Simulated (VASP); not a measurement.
# TiOs (Pm-3m) in VASP: a series of runs

Runs on TiOs. Level: PBEsol. Tasks: relaxation of cell and atoms.

Program: VASP 6.6.1. These are calculated values, not measurements. Logs are shortened: lines on timing, memory, paths and dates and some standing lists are left out, and cuts for length are marked.

## 1. The cell of the first run

The structure is cubic, space group Pm-3m (No. 221). The conventional cell has a = 3.062 Å, b = 3.062 Å, c = 3.062 Å, α = 90.00°, β = 90.00°, γ = 90.00°. Within 3.5 Å of Ti (site symmetry m-3m) lie 8 Os at 2.65 Å and 6 Ti at 3.06 Å. Within 3.5 Å of Os (site symmetry m-3m) lie 8 Ti at 2.65 Å and 6 Os at 3.06 Å.

## 2. Relaxation of cell and atoms, PBEsol, target pressure 7 GPa, at which the enthalpy is minimised

Contents of INCAR:

```
SYSTEM = TiOs
PREC = Accurate
ENCUT = 600
EDIFF = 1E-7
ISMEAR = -1
SIGMA = 0.1
LREAL = .FALSE.
LASPH = .TRUE.
NELM = 60
ALGO = Normal
ISIF = 3
LWAVE = .FALSE.
LCHARG = .FALSE.
GGA = PS
IBRION = 2
NSW = 100
EDIFFG = -0.002
PSTRESS = 70.0
```

Contents of KPOINTS:

```
Automatic mesh
0
G
  16 16 16
  0 0 0
```

Contents of POSCAR:

```
TiOs
1.0
    3.0617337272      0.0000000000      0.0000000000
    0.0000000000      3.0617337272      0.0000000000
    0.0000000000      0.0000000000      3.0617337272
Ti Os
1 1
Direct
    0.5000000000      0.5000000000      0.5000000000
    0.0000000000      0.0000000000      0.0000000000
```

Potentials or basis: VASP PAW PBE potentials, release 64 (Ti_sv, Os).

The run is started by

```bash
cat potpaw_PBE.64/Ti_sv/POTCAR potpaw_PBE.64/Os/POTCAR > POTCAR
mpirun -np 1 vasp_std > vasp.out
```

OUTCAR:

```text
SYSTEM = TiOs
   PREC = Accurate
   ENCUT = 600
   EDIFF = 1E-7
   ISMEAR = -1
   LREAL = .FALSE.
   LASPH = .TRUE.
   NELM = 60
   ISIF = 3
   GGA = PS
   IBRION = 2
   NSW = 100
   EDIFFG = -0.002
   PSTRESS = 70.0

 ion  position               nearest neighbor table
   1  0.500  0.500  0.500-   2 2.65   2 2.65   2 2.65   2 2.65   2 2.65   2 2.65   2 2.65   2 2.65

   2  0.000  0.000  0.000-   1 2.65   1 2.65   1 2.65   1 2.65   1 2.65   1 2.65   1 2.65   1 2.65

  LATTYP: Found a simple cubic cell.
 ALAT       =     3.0617337272

  Lattice vectors:

 A1 = (   3.0617337272,   0.0000000000,   0.0000000000)
 A2 = (   0.0000000000,   3.0617337272,   0.0000000000)
 A3 = (   0.0000000000,   0.0000000000,   3.0617337272)

Analysis of symmetry for initial positions (statically):
=====================================================================
 Subroutine PRICEL returns:
 Original cell was already a primitive cell.

 Routine SETGRP: Setting up the symmetry group for a
 simple cubic supercell.

 Subroutine GETGRP returns: Found 48 space group operations
 (whereof 48 operations were pure point group operations)
 out of a pool of 48 trial point group operations.

The static configuration has the point symmetry O_h .

Analysis of symmetry for dynamics (positions and initial velocities):
=====================================================================
 Subroutine PRICEL returns:
 Original cell was already a primitive cell.

 Routine SETGRP: Setting up the symmetry group for a
 simple cubic supercell.

 Subroutine GETGRP returns: Found 48 space group operations
 (whereof 48 operations were pure point group operations)
 out of a pool of 48 trial point group operations.

The dynamic configuration has the point symmetry O_h .

 Subroutine INISYM returns: Found 48 space group operations
 (whereof 48 operations are pure point group operations),
 and found     1 'primitive' translations

----------------------------------------------------------------------------------------

                                     Primitive cell

  volume of cell :      28.7013

  direct lattice vectors                    reciprocal lattice vectors
     3.061733727  0.000000000  0.000000000     0.326612334  0.000000000  0.000000000
     0.000000000  3.061733727  0.000000000     0.000000000  0.326612334  0.000000000
     0.000000000  0.000000000  3.061733727     0.000000000  0.000000000  0.326612334

  length of vectors
     3.061733727  3.061733727  3.061733727     0.326612334  0.326612334  0.326612334

  position of ions in fractional coordinates (direct lattice)
[... 93 lines left out ...]
   EFERMI =   0.00;   METHOD = LEGACY
   ISMEAR =    -1;   SIGMA  =   0.10  broadening in eV -4-tet -1-fermi 0-gaus
   EFERMI_NEDOS =   21; number of points for ismear=-14 and -15
   IALGO  =     38    algorithm
   IMIX   =      4    mixing-type and parameters
     AMIX     =   0.40;   BMIX     =  1.00
     AMIX_MAG =   1.60;   BMIX_MAG =  1.00
  volume/ion in A,a.u.               =      14.35        96.84
  Fermi-wavevector in a.u.,A,eV,Ry     =   1.451390  2.742729 28.661114  2.106532
  Thomas-Fermi vector in A             =   2.568893
   LORBIT       =      0    0 simple, 1 ext, 2 COOP (PROOUT), +10 PAW based schemes
   GGA     = PS    functional components
   LHFCALC =     F    Hartree Fock is set to
   AEXX    =    0.0000 exact exchange contribution
   IVDW    =     0    specifies the selected vdW correction
   LEPSILON=     F    determine dielectric tensor
   LRPA    =     F    only Hartree local field effects (RPA)
 conjugate gradient relaxation of ions
 non-spin polarized calculation
  energy-cutoff  :      600.00
  volume of cell :       28.70
 maximum number of plane-waves:       976
   NGX = 13   NGY = 13   NGZ = 13

--------------------------------------- Ionic step        1  -------------------------------------------

 number of electron      20.0000007 magnetization

 Free energy of the ion-electron system (eV)
  ---------------------------------------------------
  ext. energy  EPLUGINS =         0.00000000
  ---------------------------------------------------
  free energy    TOTEN  =       -22.03052353 eV

  energy without entropy =      -22.01632854  energy(sigma->0) =      -22.02342604

------------------------ aborting loop because EDIFF is reached ----------------------------------------

  FORCE on cell =-STRESS in cart. coord.  units (eV):
  Direction    XX          YY          ZZ          XY          YZ          ZX
  --------------------------------------------------------------------------------------
  -------------------------------------------------------------------------------------
  Total        0.0015967      0.0015967      0.0015967     -0.0000000      0.0000000     -0.0000000
  in kB        0.0891339      0.0891339      0.0891339     -0.0000000      0.0000000     -0.0000000
  external PRESSURE =     -69.9108661 kB  Pullay stress =      70.0000000 kB
[... 25 lines left out ...]
--------------------------------------- Ionic step        2  -------------------------------------------

 number of electron      19.9999994 magnetization

 E-fermi :  10.7879     XC(G=0): -13.8349

 val. band max:       10.7807466696   @ k =   0.4375   0.1250   0.0625
 cond. band min:      10.8916539110   @ k =   0.3750   0.1250   0.0000
 fundamental gap:      0.1109072415
 Fermi energy:        10.7878583922

 k-point     1 :       0.0000    0.0000    0.0000
  band No.  band energies     occupation
      1     -45.7774      2.00000
      2     -22.0068      2.00000
      3     -22.0068      2.00000
      4     -22.0068      2.00000
      5       1.6565      2.00000
      6       4.5952      2.00000
      7       4.5952      2.00000
      8       9.2354      2.00000
      9       9.2354      2.00000
     10       9.2354      2.00000
     11      12.8398      0.00000
     12      12.8398      0.00000
     13      15.0419      0.00000
     14      15.0419      0.00000
[... 580 lines left out ...]
--------------------------------------- Ionic step        7  -------------------------------------------

 number of electron      20.0000004 magnetization

 Free energy of the ion-electron system (eV)
  ---------------------------------------------------
  ext. energy  EPLUGINS =         0.00000000
  ---------------------------------------------------
  free energy    TOTEN  =       -22.01559684 eV

  energy without entropy =      -22.00139236  energy(sigma->0) =      -22.00849460

 E-fermi :   9.8385     XC(G=0): -13.4587

 val. band max:        9.8379108203   @ k =   0.5000   0.1250   0.0625
 cond. band min:       9.8648765017   @ k =   0.5000   0.4375   0.0625
 fundamental gap:      0.0269656815
 Fermi energy:         9.8385311067

 k-point     1 :       0.0000    0.0000    0.0000
  band No.  band energies     occupation
      1     -46.8523      2.00000
      2     -23.0909      2.00000
      3     -23.0909      2.00000
      4     -23.0909      2.00000
      5       1.0582      2.00000
      6       4.2141      2.00000
      7       4.2141      2.00000
      8       8.4243      2.00000
      9       8.4243      2.00000
     10       8.4243      2.00000
     11      11.7599      0.00000
     12      11.7600      0.00000
     13      13.7314      0.00000
     14      13.7314      0.00000
[... 424 lines left out ...]
  energy  without entropy=      -22.0013923607  energy(sigma->0) =      -22.00849460

  enthalpy is  TOTEN    =       -20.7921148110 eV   P V=        1.2234820274

 reached required accuracy - stopping structural energy minimisation
```

It took 7.2 min on 1 thread of Intel Xeon 8259CL, shared host; peak memory 0.23 GiB.

Results:

- Free energy: -22.0156 eV
- Relaxed volume: 14.00 Å³/atom
- Relaxed cell: a = 3.037 Å, b = 3.037 Å, c = 3.037 Å, α = 90.00°, β = 90.00°, γ = 90.00°
- Space group after relaxing (to 0.1 Å): Pm-3m (No. 221)
- Energy change on relaxing (the run minimises the enthalpy): +7.5 meV/atom
- Ionic steps: 7
- Pressure after relaxing: 7.0 GPa
- Band gap on the k mesh: zero (bands 10 and 11 overlap by 1.57 eV)

Step by step:
```tsv
step	energy change (eV)	largest force (eV/Å)	pressure (GPa)	volume (Å³)
1	0.0000	0.0000	0.01	28.70
2	0.2197	0.0000	30.27	26.18
3	0.0141	0.0000	6.83	28.02
4	0.0148	0.0000	6.96	28.01
5	0.0154	0.0000	7.11	27.99
6	0.0139	0.0000	6.77	28.03
7	0.0149	0.0000	7.00	28.00
```

Final structure:
```
Ti Os
1.0
     3.03671    0.00000    0.00000
     0.00000    3.03671    0.00000
     0.00000    0.00000    3.03671
Ti Os
1 1
Direct
  0.50000 0.50000 0.50000
  0.00000 0.00000 0.00000
```

Levels at points of the mesh, in eV from the Fermi level:
| k point | band 7 | band 8 | band 9 | band 10 | band 11 | band 12 | band 13 | band 14 |
| --- | --- | --- | --- | --- | --- | --- | --- | --- |
| (0.00, 0.00, 0.00) | -5.62 | -1.41 | -1.41 | -1.41 | 1.92 | 1.92 | 3.89 | 3.89 |
| (0.50, 0.00, 0.00) | -3.50 | -1.72 | -1.72 | -1.01 | -0.11 | 0.66 | 0.66 | 2.03 |
| (0.50, 0.50, 0.00) | -3.37 | -3.37 | 1.00 | 1.00 | 1.19 | 1.29 | 2.25 | 3.07 |
| (0.50, 0.50, 0.50) | -3.83 | -1.65 | -1.65 | -1.65 | 1.42 | 1.42 | 3.15 | 3.15 |

Caveat: the cell is relaxed towards a set pressure, so the run minimises the enthalpy, not the energy; the PAW data sets were made with another functional, which shifts forces and pressure a little; spin-orbit coupling is left out, which moves the levels of the heavy elements.

(Part 1 of 2 ends here.)
